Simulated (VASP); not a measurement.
# Ru9CO in VASP: a series of runs

Ru9CO is run at these levels: PBE+D3(BJ); tasks: relaxation of the atoms.

All numbers are computed with VASP 6.6.1; they aren't measurements. Logs are shortened: lines on timing, memory, paths and dates and some standing lists are left out, and cuts for length are marked.

## (1) The cell of the first run

The cell holds a slab with vacuum, 11 atoms: a = 4.672 Å, b = 4.672 Å, c = 24.416 Å, α = 90.00°, β = 90.00°, γ = 120.00°.

## (2) Relaxation of the atoms, PBE+D3(BJ)

INCAR

```
SYSTEM = Ru9CO
PREC = Accurate ; ENCUT = 520
EDIFF = 1E-7 ; ISMEAR = 0
SIGMA = 0.1 ; LREAL = .False.
LASPH = .True. ; NELM = 120
ALGO = Normal ; ISIF = 2
LWAVE = .False. ; LCHARG = .False.
LDIPOL = .True. ; IDIPOL = 3
DIPOL = 0.5 0.5 0.465 ; GGA = PE
IVDW = 12 ; IBRION = 2
NSW = 90 ; EDIFFG = -0.03
GGA_COMPAT = .False. ; NELMIN = 4
NELMDL = -8 ; KPAR = 4
```

KPOINTS

```
Automatic mesh
0
Gamma
  6 6 1
  0 0 0
```

POSCAR

```
Ru9CO
1.0
    4.6723712124      0.0000000000      0.0000000000
   -2.3361856062      4.0463921659      0.0000000000
    0.0000000000      0.0000000000     24.4158179923
Ru C O
9 1 1
Selective dynamics
Direct
    0.3333333333      0.3333333333      0.3481349673  F F F
    0.6666666667      0.0000000000      0.3481349673  F F F
    0.0000000000      0.6666666667      0.3481349673  F F F
    0.6666666667      0.6666666667      0.4328566741  T T T
    0.0000000000      0.3333333333      0.4328566741  T T T
    0.3333333333      0.0000000000      0.4328566741  T T T
    0.3333333333      0.3333333333      0.5175783119  T T T
    0.6666666667      0.0000000000      0.5175783119  T T T
    0.0000000000      0.6666666667      0.5175783119  T T T
    0.6666666667      0.6666666667      0.5855670232  T T T
    0.6666666667      0.6666666667      0.6326676364  T T T
```

Potentials or basis: VASP PAW PBE potentials, release 64 (Ru_pv, C, O).

On the command line:

```
$ cat potpaw_PBE.64/Ru_pv/POTCAR potpaw_PBE.64/C/POTCAR potpaw_PBE.64/O/POTCAR > POTCAR
$ mpirun -np 4 vasp_std > vasp.out
```

OUTCAR:

```text
SYSTEM = Ru9CO
   PREC = Accurate
   ENCUT = 520
   EDIFF = 1E-7
   ISMEAR = 0
   LREAL = .False.
   LASPH = .True.
   NELM = 120
   ISIF = 2
   GGA = PE
   IVDW = 12
   IBRION = 2
   NSW = 90
   EDIFFG = -0.03
   NELMIN = 4
   NELMDL = -8
 IVDW          = 12

 ion  position               nearest neighbor table
   1  0.333  0.333  0.348-   5 2.59   6 2.59   4 2.59   2 2.70   3 2.70   3 2.70   3 2.70   2 2.70
                             2 2.70
   2  0.667  0.000  0.348-   4 2.59   5 2.59   6 2.59   3 2.70   1 2.70   1 2.70   3 2.70   1 2.70
                             3 2.70
   3  0.000  0.667  0.348-   4 2.59   6 2.59   5 2.59   2 2.70   1 2.70   2 2.70   1 2.70   1 2.70
                             2 2.70
   4  0.667  0.667  0.433-   9 2.59   8 2.59   7 2.59   3 2.59   2 2.59   1 2.59   6 2.70   5 2.70
                             6 2.70   5 2.70   5 2.70   6 2.70
   5  0.000  0.333  0.433-   7 2.59   8 2.59   9 2.59   1 2.59   2 2.59   3 2.59   6 2.70   4 2.70
                             4 2.70   4 2.70   6 2.70   6 2.70
   6  0.333  0.000  0.433-   7 2.59   9 2.59   8 2.59   3 2.59   1 2.59   2 2.59   5 2.70   4 2.70
                             4 2.70   5 2.70   5 2.70   4 2.70
   7  0.333  0.333  0.518-  10 2.28   5 2.59   6 2.59   4 2.59   8 2.70   9 2.70   9 2.70   8 2.70
                             9 2.70   8 2.70
   8  0.667  0.000  0.518-  10 2.28   5 2.59   4 2.59   6 2.59   9 2.70   7 2.70   7 2.70   9 2.70
                             7 2.70   9 2.70
   9  0.000  0.667  0.518-  10 2.28   4 2.59   6 2.59   5 2.59   8 2.70   7 2.70   8 2.70   7 2.70
                             7 2.70   8 2.70
  10  0.667  0.667  0.586-  11 1.15   9 2.28   8 2.28   7 2.28
  11  0.667  0.667  0.633-  10 1.15

  LATTYP: Found a hexagonal cell.
 ALAT       =     4.6723712124
 C/A-ratio  =     5.2255732437

  Lattice vectors:

 A1 = (   4.6723712124,   0.0000000000,   0.0000000000)
 A2 = (  -2.3361856062,   4.0463921659,   0.0000000000)
 A3 = (   0.0000000000,   0.0000000000,  24.4158179923)

Analysis of symmetry for initial positions (statically):
=====================================================================
 Subroutine PRICEL returns:
 Original cell was already a primitive cell.

 Routine SETGRP: Setting up the symmetry group for a
 hexagonal supercell.

 Subroutine GETGRP returns: Found  6 space group operations
 (whereof  2 operations were pure point group operations)
 out of a pool of 24 trial point group operations.

The static configuration has the point symmetry C_1h.
 The point group associated with its full space group is C_3v.

Analysis of symmetry for dynamics (positions and initial velocities):
=====================================================================
 Subroutine PRICEL returns:
 Original cell was already a primitive cell.

 Routine SETGRP: Setting up the symmetry group for a
 hexagonal supercell.

 Subroutine GETGRP returns: Found  6 space group operations
 (whereof  2 operations were pure point group operations)
 out of a pool of 24 trial point group operations.

The dynamic configuration has the point symmetry C_1h.
[... 142 lines left out ...]
   AEXX    =    0.0000 exact exchange contribution
   IVDW    =    12    specifies the selected vdW correction
   LEPSILON=     F    determine dielectric tensor
   LRPA    =     F    only Hartree local field effects (RPA)
 conjugate gradient relaxation of ions
 non-spin polarized calculation
 Gauss-broadening in eV      SIGMA  =   0.10
  energy-cutoff  :      520.00
  volume of cell :      461.61
 maximum number of plane-waves:     12472
 NGX is ok and might be reduce to    36
   NGX = 17   NGY = 17   NGZ = 91

 dipolmoment           0.000000      0.000000     -0.017706 electrons x Angstroem

--------------------------------------- Ionic step        1  -------------------------------------------

 number of electron     135.9999981 magnetization

 Free energy of the ion-electron system (eV)
  ---------------------------------------------------
  ext. energy  EPLUGINS =         0.00000000
  ---------------------------------------------------
  free energy    TOTEN  =       -93.22729087 eV

  energy without entropy =      -93.17965993  energy(sigma->0) =      -93.20347540

------------------------ aborting loop because EDIFF is reached ----------------------------------------

 Edisp (eV)   -4.03743

 E8    (eV) :    -1.8932
[... 132 lines left out ...]
  FREE ENERGIE OF THE ION-ELECTRON SYSTEM (eV)
  ---------------------------------------------------
  free  energy   TOTEN  =       -97.1985938495 eV

  energy  without entropy=      -97.1457273051  energy(sigma->0) =      -97.17216058

[... ionic steps 4 to 25 ...]

--------------------------------------- Ionic step       26  -------------------------------------------

 number of electron     135.9999973 magnetization

------------------------ aborting loop because EDIFF is reached ----------------------------------------
[... 93 lines left out ...]
--------------------------------------- Ionic step       28  -------------------------------------------

 number of electron     135.9999973 magnetization

 dipolmoment           0.000000      0.000000      0.137982 electrons x Angstroem

 Free energy of the ion-electron system (eV)
  ---------------------------------------------------
  ext. energy  EPLUGINS =         0.00000000
  ---------------------------------------------------
  free energy    TOTEN  =       -93.45357515 eV

  energy without entropy =      -93.39699792  energy(sigma->0) =      -93.42528653

 E-fermi :  -0.3807     XC(G=0):  -4.9234

 val. band max:       -0.3894276926   @ k =   0.1667   0.1667   0.0000
 cond. band min:      -0.3776553585   @ k =   0.1667  -0.0000   0.0000
 fundamental gap:      0.0117723341
 Fermi energy:        -0.3806655392

 k-point     1 :       0.0000    0.0000    0.0000
  band No.  band energies     occupation
      1     -44.0957      2.00000
      2     -44.0182      2.00000
      3     -44.0182      2.00000
      4     -43.9174      2.00000
      5     -43.9174      2.00000
      6     -43.8912      2.00000
[... 570 lines left out ...]
     79       0.5816      0.00000
     80       1.0699      0.00000
 [bands above 80 left out]

------------------------ aborting loop because EDIFF is reached ----------------------------------------

 vacuum level on the upper side and lower side of the slab       (xc-potential included)         0.641        -0.652

 Edisp (eV)   -4.02578

 E8    (eV) :    -1.8871

  FORCE on cell =-STRESS in cart. coord.  units (eV):
  Direction    XX          YY          ZZ          XY          YZ          ZX
  --------------------------------------------------------------------------------------
  -------------------------------------------------------------------------------------
  Total      -5.35414    -5.35414    -0.16273     0.00000     0.00000    -0.00000
  in kB     -18.58332   -18.58332    -0.56481     0.00000     0.00000    -0.00000
  external pressure =      -12.58 kB  Pullay stress =        0.00 kB
[... 26 lines left out ...]
  FREE ENERGIE OF THE ION-ELECTRON SYSTEM (eV)
  ---------------------------------------------------
  free  energy   TOTEN  =       -97.4793586289 eV

  energy  without entropy=      -97.4227814021  energy(sigma->0) =      -97.45107002

 reached required accuracy - stopping structural energy minimisation

 vacuum level on the upper side and lower side of the slab         6.015         4.695
```

Run time: 33 min. Hardware: 4 MPI ranks of Intel Xeon 6975P-C (Granite Rapids), shared host; peak memory 0.75 GiB.

Results:

* Free energy: -97.4794 eV
* Energy gained by relaxing: 19.5 meV/atom
* Ionic steps: 28
* Band gap on the k mesh: zero (bands 68 and 69 overlap by 0.31 eV)
* Dispersion energy per atom: -0.366 eV

The path:
| step | energy change (eV) | largest force on free atoms (eV/Å) | pressure (GPa) |
| --- | --- | --- | --- |
| 1 | 0.0000 | 3.9810 | -0.90 |
| 2 | 1.6013 | 8.8362 | -2.87 |
| 3 | 0.0661 | 5.0573 | -2.16 |
| 4 | -0.0747 | 1.8249 | -1.62 |
| 5 | -0.0791 | 1.1263 | -1.51 |
| 6 | -0.0792 | 0.9936 | -1.49 |
| 7 | -0.1593 | 0.5816 | -1.66 |
| 8 | -0.1645 | 0.4378 | -1.67 |
| 9 | -0.1881 | 0.6571 | -1.61 |
| 10 | -0.1948 | 0.9606 | -1.54 |
| 11 | -0.2009 | 0.2411 | -1.66 |
| 12 | -0.2010 | 0.2343 | -1.65 |
| 13 | -0.2025 | 0.2143 | -1.65 |
| 14 | -0.2061 | 0.1554 | -1.66 |
| 15 | -0.2081 | 0.1310 | -1.66 |
| 16 | -0.2083 | 0.1147 | -1.66 |
| 17 | -0.2092 | 0.1374 | -1.64 |
| 18 | -0.2107 | 0.3721 | -1.59 |
| 19 | -0.2111 | 0.3252 | -1.58 |
| 20 | -0.2119 | 0.1832 | -1.53 |
| 21 | -0.2126 | 0.1603 | -1.43 |
| 22 | -0.2129 | 0.1439 | -1.42 |
| 23 | -0.2136 | 0.1026 | -1.36 |
| 24 | -0.2142 | 0.0948 | -1.25 |
| 25 | -0.2144 | 0.0697 | -1.26 |
| 26 | -0.2146 | 0.0528 | -1.26 |
| 27 | -0.2146 | 0.0780 | -1.25 |
| 28 | -0.2146 | 0.0056 | -1.26 |

Final structure:
```cif
data_structure
_symmetry_space_group_name_H-M 'P 1'
_symmetry_Int_Tables_number 1
_cell_length_a 4.6724
_cell_length_b 4.6724
_cell_length_c 24.4158
_cell_angle_alpha 90.000
_cell_angle_beta 90.000
_cell_angle_gamma 120.000
_cell_volume 461.61
loop_
_atom_site_label
_atom_site_type_symbol
_atom_site_fract_x
_atom_site_fract_y
_atom_site_fract_z
_atom_site_occupancy
Ru1 Ru 0.33333 0.33333 0.34813 1
Ru2 Ru 0.66667 0.00000 0.34813 1
Ru3 Ru 0.00000 0.66667 0.34813 1
Ru4 Ru 0.66667 0.66667 0.43333 1
Ru5 Ru 0.00000 0.33333 0.43207 1
Ru6 Ru 0.33333 0.00000 0.43207 1
Ru7 Ru 0.33403 0.33403 0.51918 1
Ru8 Ru 0.66667 0.99930 0.51918 1
Ru9 Ru 0.99930 0.66667 0.51918 1
C1 C 0.66667 0.66667 0.57900 1
O1 O 0.66667 0.66667 0.62788 1
```

Levels at points of the mesh, in eV from the Fermi level:
```csv
k point,band 66,band 67,band 68,band 69,band 70,band 71
"(0.00, 0.00, 0.00)",-0.78,-0.78,0.04,0.04,0.43,0.43
"(0.50, 0.00, 0.00)",-0.30,-0.07,0.29,0.32,0.36,0.40
```

## (3) Relaxation of the atoms, PBE+D3(BJ)

INCAR

```
  PREC = Accurate
  ENCUT = 520
  EDIFF = 1E-7
  ISMEAR = 0
  SIGMA = 0.1
  LREAL = F
  LASPH = T
  NELM = 120
  ALGO = Normal
  ISIF = 2
  LWAVE = F
  LCHARG = F
  LDIPOL = T
  IDIPOL = 3
  DIPOL = 0.5 0.5 0.470
  GGA = PE
  IVDW = 12
  IBRION = 2
  NSW = 90
  EDIFFG = -0.03
  GGA_COMPAT = F
  NELMIN = 4
  NELMDL = -8
  KPAR = 4
```

KPOINTS

```
Automatic mesh
0
Gamma
  6 6 1
```

Edit POSCAR of step 2 so:

```diff
@@ -18,3 +18,3 @@
     0.0000000000      0.6666666667      0.5175783119  T T T
-    0.6666666667      0.6666666667      0.5855670232  T T T
-    0.6666666667      0.6666666667      0.6326676364  T T T
+    0.3333333333      0.3333333333      0.6109603972  T T T
+    0.3333333333      0.3333333333      0.6580610105  T T T
```

Potentials or basis: VASP PAW PBE potentials, release 64 (Ru_pv, C, O).

On the command line:

```
$ cat potpaw_PBE.64/Ru_pv/POTCAR potpaw_PBE.64/C/POTCAR potpaw_PBE.64/O/POTCAR > POTCAR
$ mpirun -np 4 vasp_std > vasp.out
```

It took 82 min on 4 MPI ranks of AMD EPYC 7R43 (Zen 3), shared host; peak memory 0.7 GiB.

Results (log left out):

```
Free energy                : -97.7127 eV
Energy gained by relaxing  : 66.4 meV/atom
Ionic steps                : 26
Band gap on the k mesh     : zero (bands 68 and 69 overlap by 0.49 eV)
Dispersion energy per atom : -0.366 eV
```

Step by step:
```tsv
step	energy change (eV)	largest force on free atoms (eV/Å)	pressure (GPa)
1	0.0000	2.9867	-1.81
2	0.1902	9.1458	-3.48
3	-0.1434	4.6186	-2.71
4	-0.3684	4.1128	-2.75
5	-0.5653	2.7856	-2.36
6	-0.5680	2.9880	-2.46
7	-0.5780	3.4370	-1.88
8	-0.6108	0.6987	-2.17
9	-0.6211	0.6563	-2.19
10	-0.6459	0.5243	-2.23
11	-0.6676	0.3463	-2.29
12	-0.6826	0.2770	-2.25
13	-0.7005	0.3066	-2.10
14	-0.7006	1.6541	-1.83
15	-0.7049	0.7693	-1.97
16	-0.7093	0.6262	-1.96
17	-0.7170	0.2274	-1.92
18	-0.7177	0.2769	-1.90
19	-0.7194	0.2607	-1.86
20	-0.7236	0.2117	-1.74
21	-0.7289	0.1277	-1.51
22	-0.7259	0.4341	-1.02
23	-0.7299	0.2274	-1.35
24	-0.7268	0.8866	-1.41
25	-0.7302	0.0975	-1.36
26	-0.7305	0.0201	-1.35
```

Final structure:
```
CELL_PARAMETERS angstrom
4.67237 0.00000 0.00000
-2.33619 4.04639 0.00000
0.00000 0.00000 24.41582
ATOMIC_POSITIONS crystal
Ru 0.33333 0.33333 0.34813
Ru 0.66667 0.00000 0.34813
Ru 0.00000 0.66667 0.34813
Ru 0.66826 0.66826 0.43283
Ru 0.99841 0.33333 0.43283
Ru 0.33333 0.99841 0.43283
Ru 0.33333 0.33333 0.52119
Ru 0.66667 0.00000 0.51739
Ru 0.00000 0.66667 0.51739
C 0.33333 0.33333 0.59867
O 0.33333 0.33333 0.64638
```

Levels at points of the mesh, in eV from the Fermi level:
| k point | band 64 | band 65 | band 66 | band 67 | band 68 | band 69 | band 70 | band 71 | band 72 | band 73 |
| --- | --- | --- | --- | --- | --- | --- | --- | --- | --- | --- |
| (0.00, 0.00, 0.00) | -1.09 | -1.09 | -0.76 | -0.76 | -0.22 | 0.22 | 0.22 | 0.51 | 0.61 | 0.61 |
| (0.50, 0.00, 0.00) | -0.69 | -0.41 | -0.33 | -0.01 | 0.29 | 0.37 | 0.39 | 0.44 | 0.63 | 0.92 |
